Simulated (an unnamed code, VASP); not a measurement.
# AgCl: VASP beside the unnamed code, part 2 of 2

Aim: how closely do two programs agree when they are given the same cell, functional and k mesh? The cell is taken from a series of runs on this material, whose earlier steps may have relaxed, scaled, displaced or heated it; both programs get it as it stands.

VASP 6.6.1 and the unnamed code.

So far: The starting structure; VASP: dielectric response, PBE.

## Step 3: unnamed code: dielectric response, PBE

Level of this step: the unnamed code beside VASP: Kohn-Sham DFT, plane waves, PBE (unnamed code).

The unnamed code runs on its default PAW (the set named soft_2) files.

The same cell, functional and mesh now go to the unnamed code, which takes its cutoff from its data sets.

input.yaml reads:

```yaml
crystal:
  lattice:
    - [0.0, 2.7985, 2.7985]
    - [2.7985, 0.0, 2.7985]
    - [2.7985, 2.7985, 0.0]
  atoms:
    - { symbol: Ag, position: [0.0, 0.0, 0.0] }
    - { symbol: Cl, position: [0.5, 0.5, 0.5] }
kpoints:
  mp_grid: { grid: [6, 6, 6] }
hamiltonian:
  xc: pbe
scf:
  occupations: { method: fixed }
dielectric: {}
```

Run with:

```sh
$ dft run input.yaml --threads 3 --pin off --max-ram 92160MiB --backend cuda --devices 1 --max-vram 13GiB --events-out ev --progress --plain --runs-dir out
```

Numbers of over 12 decimals in the logs are rounded to 6 here.

The program printed:

```text
GPUs: using 1 of 1 available (devices: 1).
Engine: dft, x86_64-unknown-linux-gnu
Pseudopotentials: kind: paw
Pseudopotential: Ag, paw, valence charge 19, recommended cutoff 420 eV (normal), Ag.paw
Pseudopotential: Cl, paw, valence charge 7, recommended cutoff 420 eV (normal), Cl.paw
Functional definition: PBE
  parameter kappa = 0.804
  parameter beta = 0.066725
  exchange = pbe_x(kappa = kappa, mu = beta*pi^2/3)
  correlation = pbe_c(beta = beta)
device memory: the entry about to start is reckoned to put 0.6 GiB on a device that reports 39.7 GiB free (of which the cap on the GPU budget leaves the run 13.0 GiB)
GPU FFT provider: cuFFT
GPU libraries: cuBLAS 13.8.2, cuFFT 12.4.0, cuSOLVER 12.3.4
Crystal: 2 atoms, lattice volume = 43.833 Å³
Basis set: ecut = 420 eV, 869 PW (Γ), exchange–correlation on 54×54×54 points (8 copies of the dense FFT grid, shifted against one another)
Bands: 17, of which v1, the nominal top of the filled ones, is band 13 counted from 1 (12 counted from 0)
Symmetry: 48 space group operations
k-points: 30 of 216 (irreducible under 8 space group operations, time reversal used)
Non-local potential: Ag, projectors of the file, l = 0: 3, l = 1: 2, l = 2: 2, l = 3: 1
Non-local potential: Cl, projectors of the file, l = 0: 2, l = 1: 2, l = 2: 2
PAW form: soft (Blöchl's): semilocal exchange-correlation on the pseudo side does not see the compensation charge
PAW one-centre angular grid: Ag, 590 points (default); XC on 64 Gauss nodes
PAW one-centre angular grid: Cl, 110 points (default); XC on 64 Gauss nodes
Initial density: superposition of atomic densities (neutral atoms: chi_scale 0, normalization atom), corrected by the library's trained network
Initial wavefunctions: pseudopotential atomic-orbital guess
GPU buffer pool allocated for 19683 grid points (all kernels)
GPU transforms: local potential and band sums: pruned to the plane-wave sphere, on 27×27×27
Functional: x = pbe(κ = 0.804, μ = 0.219515), c = pbe(β = 0.066725)
SCF iter   1: F=—  HF=-8670.896844 eV  |F-HF|=—  |Δ(HF+E_count)|=         —  Δρ=4.46e-4  dr2=4.75e-5  ethr=1.77e-3  ⟨swp⟩=4.9  Hψ=2137  notcnv=0  defer=53
preconditioner: auto → none  [insulator: Δε(μ)=0.916 eV  Ē_g=10.815 eV  n_scr=14 (ndim 8)  ℏωp=23.8 eV  f_vac=0.038  ε∞_Penn≈5.8]
SCF iter   2: F=—  HF=-8670.897563 eV  |F-HF|=—  |Δ(HF+E_count)|=   7.19e-4  Δρ=1.98e-4  dr2=1.07e-5  ethr=1.83e-7  ⟨swp⟩=3.0  Hψ=1398  notcnv=0  defer=58
SCF iter   3: F=—  HF=-8670.897573 eV  |F-HF|=—  |Δ(HF+E_count)|=   9.82e-6  Δρ=1.00e-4  dr2=1.63e-6  ethr=4.10e-8  ⟨swp⟩=2.0  Hψ=772  notcnv=0  defer=24
SCF iter   4: F=—  HF=-8670.897792 eV  |F-HF|=—  |Δ(HF+E_count)|=   2.19e-4  Δρ=1.83e-5  dr2=6.24e-8  ethr=6.28e-9  ⟨swp⟩=2.0  Hψ=778  notcnv=0
SCF iter   5: F=—  HF=-8670.897792 eV  |F-HF|=—  |Δ(HF+E_count)|=   3.36e-7  Δρ=1.03e-5  dr2=3.77e-8  ethr=2.40e-10  ⟨swp⟩=2.0  Hψ=868  notcnv=0
SCF iter   6: F=—  HF=-8670.897792 eV  |F-HF|=—  |Δ(HF+E_count)|=   2.75e-9  Δρ=1.43e-6  dr2=3.89e-10  ethr=1.45e-10  ⟨swp⟩=2.0  Hψ=760  notcnv=0
SCF iter   7: F=-8670.897792 eV  HF=-8670.897792 eV  |F-HF|=3.64e-12  |Δ(HF+E_count)|=   1.47e-9  Δρ=3.05e-7  dr2=3.21e-11  ethr=1.00e-12  ⟨swp⟩=5.1  Hψ=1876  notcnv=0
SCF 1 converged in 7 iterations: F = -8670.897792 eV  dr2 = 3.21e-11
  greatest PAW one-centre occupation: 1.000 electrons in one spin orbital (limit 2), on the Ag atom at site 0 (counted from 0), in its partial waves of l = 0
the response reads at least the filled bands of the reference SCF and the lowest empty band at each k-point, and that SCF's band table does not vouch for those bands. The notice of the band table in this run's record says why
device memory: the entry about to start is reckoned to put 0.3 GiB on a device that reports 45.3 GiB free (of which the cap on the GPU budget leaves the run 13.0 GiB)
NSCF: frozen V_eff on 1 k-points
device memory: the entry about to start is reckoned to put 0.3 GiB on a device that reports 45.3 GiB free (of which the cap on the GPU budget leaves the run 13.0 GiB)
NSCF: frozen V_eff on 1 k-points
device memory: the entry about to start is reckoned to put 0.1 GiB on a device that reports 45.3 GiB free (of which the cap on the GPU budget leaves the run 13.0 GiB)
device memory: the entry about to start is reckoned to put 0.7 GiB on a device that reports 45.3 GiB free (of which the cap on the GPU budget leaves the run 13.0 GiB)
DFPT response loops at Γ: preconditioner auto → none (the input reference at scf.mixing.eps_inf says where Resta's filter doesn't serve); β = 0.50; Broyden in place of MSR1
── the response to a field inside a basis, on 6×6×6 k-points: an SCF that follows is theirs, and a resumed run solves both again ──
device memory: the entry about to start is reckoned to put 0.2 GiB on a device that reports 41.0 GiB free (of which the cap on the GPU budget leaves the run 13.0 GiB)
GPU FFT provider: cuFFT
GPU libraries: cuBLAS 13.8.2, cuFFT 12.4.0, cuSOLVER 12.3.4
Bands: 14, of which v1, the nominal top of the filled ones, is band 13 counted from 1 (12 counted from 0)
k-points: 28 of 216 (irreducible under 12 space group operations)
Initial density: handed on by an earlier stage of this run
Initial wavefunctions: pseudopotential atomic-orbital guess (no wavefunctions were taken with the density)
GPU buffer pool allocated for 19683 grid points (all kernels)
GPU transforms: band sums: pruned to the plane-wave sphere, on 27×27×27
Eigensolver: Dense (28 Hₖ)
SCF iter   1: F=—  HF=-8670.894360 eV  |F-HF|=—  |Δ(HF+E_count)|=         —  Δρ=3.82e-4  dr2=7.56e-6  ethr=1.00e-1
preconditioner: auto → none  [insulator: Δε(μ)=1.355 eV  Ē_g=7.693 eV  n_scr=14 (ndim 8)  ℏωp=23.8 eV  f_vac=0.039  ε∞_Penn≈10.6]
SCF iter   2: F=—  HF=-8670.894370 eV  |F-HF|=—  |Δ(HF+E_count)|=   1.04e-5  Δρ=1.92e-4  dr2=2.70e-6  ethr=2.91e-8
SCF iter   3: F=—  HF=-8670.894374 eV  |F-HF|=—  |Δ(HF+E_count)|=   4.40e-6  Δρ=6.99e-5  dr2=1.23e-6  ethr=1.04e-8
SCF iter   4: F=-8670.894374 eV  HF=-8670.894374 eV  |F-HF|=1.92e-8  |Δ(HF+E_count)|=   1.28e-7  Δρ=1.24e-5  dr2=4.35e-8  ethr=4.74e-9
SCF 1 converged in 4 iterations: F = -8670.894374 eV  dr2 = 4.35e-8
device memory: the entry about to start is reckoned to put 0.1 GiB on a device that reports 40.9 GiB free (of which the cap on the GPU budget leaves the run 13.0 GiB)
device memory: the entry about to start is reckoned to put 1.1 GiB on a device that reports 40.9 GiB free (of which the cap on the GPU budget leaves the run 12.9 GiB)
DFPT response loops at Γ: mixed as the last ones told, above
SCF converged after 7 iterations
Free energy (F): -8670.897792 eV
Harris-Foulkes:  -8670.897792 eV  (|F-HF|=3.64e-12)
Internal energy: -8670.897792 eV  (E = F + TS)
E sigma→0 (E₀):  -8670.897792 eV
Fermi energy:    7.647331 eV
--- Per-component energies (eV) ---
  E_band       = -367.578426
  E_kinetic    = 688.921070
  E_local      = -3252.207870  (includes V_loc(G=0)·N_el)
  E_nonlocal   = 112.658627
  E_hartree    = 1425.429304
  E_xc         = -289.830527
  E_vxc        = -353.954625  (∫ρ·V_xc dr)
  E_paw        = -4564.876367  (= ΣΔE_a)
  E_vpaw       = -413.855009  (= ΣTr[D̂ρ^β])
  E_aug_tail   = 0.000406  (compensation charges beyond the density's cutoff)
  E_ewald      = -2790.992437
  E_smearing   = -0.000000  (= −TS)
  E_closure    = -0.000000  (closes the sum)
  Σ components = -8670.897792   (vs F -8670.897792, Δ=0.00e0)
--- Band table (eV; the first three rows and the last of 30) ---
  k-point 0: bands = [... 9 lower, 5.3514, 5.4413, 5.4413, 5.4413, 8.5670, 18.3619, 18.3619, 18.3619]
  k-point 1: bands = [... 9 lower, 5.3969, 5.6301, 6.4144, 6.4144, 9.6789, 16.4992, 17.6734, 17.6734]
  k-point 2: bands = [... 9 lower, 5.5658, 5.8336, 7.2831, 7.2831, 11.3291, 14.6223, 16.0024, 16.0024]
  k-point 29: bands = [... 9 lower, 5.7511, 5.7656, 5.7916, 6.4036, 11.2108, 15.4401, 15.7685, 16.5031]
--- Dielectric response (ions clamped): 3 representative field directions + reference, inside a basis on a mesh of 216 k-points (Σ response iterations 15) ---
  ε∞ (high-frequency dielectric tensor):
        5.006765    -0.000000     0.000000
       -0.000000     5.006765     0.000000
        0.000000     0.000000     5.006765
  Born effective charges Z* (e; rows j = field, columns β = displacement):
    site 0:
         1.45336   -0.00000   -0.00000
         0.00000    1.45336   -0.00000
        -0.00000    0.00000    1.45336
    site 1:
        -1.45336    0.00000    0.00000
        -0.00000   -1.45336    0.00000
         0.00000   -0.00000   -1.45336
  Z* charge neutrality: 6.735e-4 e pre-enforcement
  solved inside a basis spanned on kpoints, on 6×6×6 k-points, its susceptibility summed on 10×10×10: ε∞ is read to err by 1.2e-2, Z* by 2.0e-2 e (field_mesh: kpoints solves on kpoints); Z* is corrected for what the basis lacks
```

The job ended after 15 s (1 × NVIDIA H100 80GB HBM3 (shared by up to 6 runs) with 3 threads of AMD EPYC 7R13 (Zen 3), shared host; peak memory 1.1 GiB).

## Step 4: Comparison

Known differences besides the potentials themselves: fixed occupations in the unnamed code, narrow Gaussian smearing in VASP; VASP's response is taken on the typed mesh, the unnamed code refines its own for the field response alone; the data sets hold 26 valence electrons in the unnamed code (on its default PAW (the set named soft_2) files) and 18 in VASP; the cutoff is 420 eV in the unnamed code and 400 eV in VASP. Total energies have different zeros and are not compared.

The two programs side by side:

```tsv
quantity	unnamed code	VASP	difference
ε∞ xx	5.01	5.01	-0.06 %
ε∞ yy	5.01	5.01	-0.06 %
ε∞ zz	5.01	5.01	-0.06 %
Born charge of Ag1 (mean of the diagonal) (e)	1.45	1.46	0.00
Born charge of Cl2 (mean of the diagonal) (e)	-1.45	-1.46	0.00
```

## Step 5: Results

* difference in ε∞ xx (dielectric response, PBE): -0.061 %

In words: The difference in ε∞ xx is -0.061 % (dielectric response, PBE), within the 5 % picked in this series as the mark of a large difference. The data sets hold unlike numbers of valence electrons (26 in the unnamed code and 18 in VASP), so part of the differences may come from the potentials. Such differences can come from data sets, numerical settings and the points named under the comparisons, not from the functional's error against experiment.

[Lines on the potential files, build, host, timing and source positions are cut from VASP's logs without a mark.]

[Logs are printed without paths, hosts, clocks, repeated set-up lines and the standing remarks that a program may print on its own settings, such as how far it seeks lower states.]

[Hosts, paths, dates, database ids (printed as entryN), source tags and the programs' standing remarks are cut or masked in the printed files.]

[VASP runs that did not converge can be left out without a line of their own.]
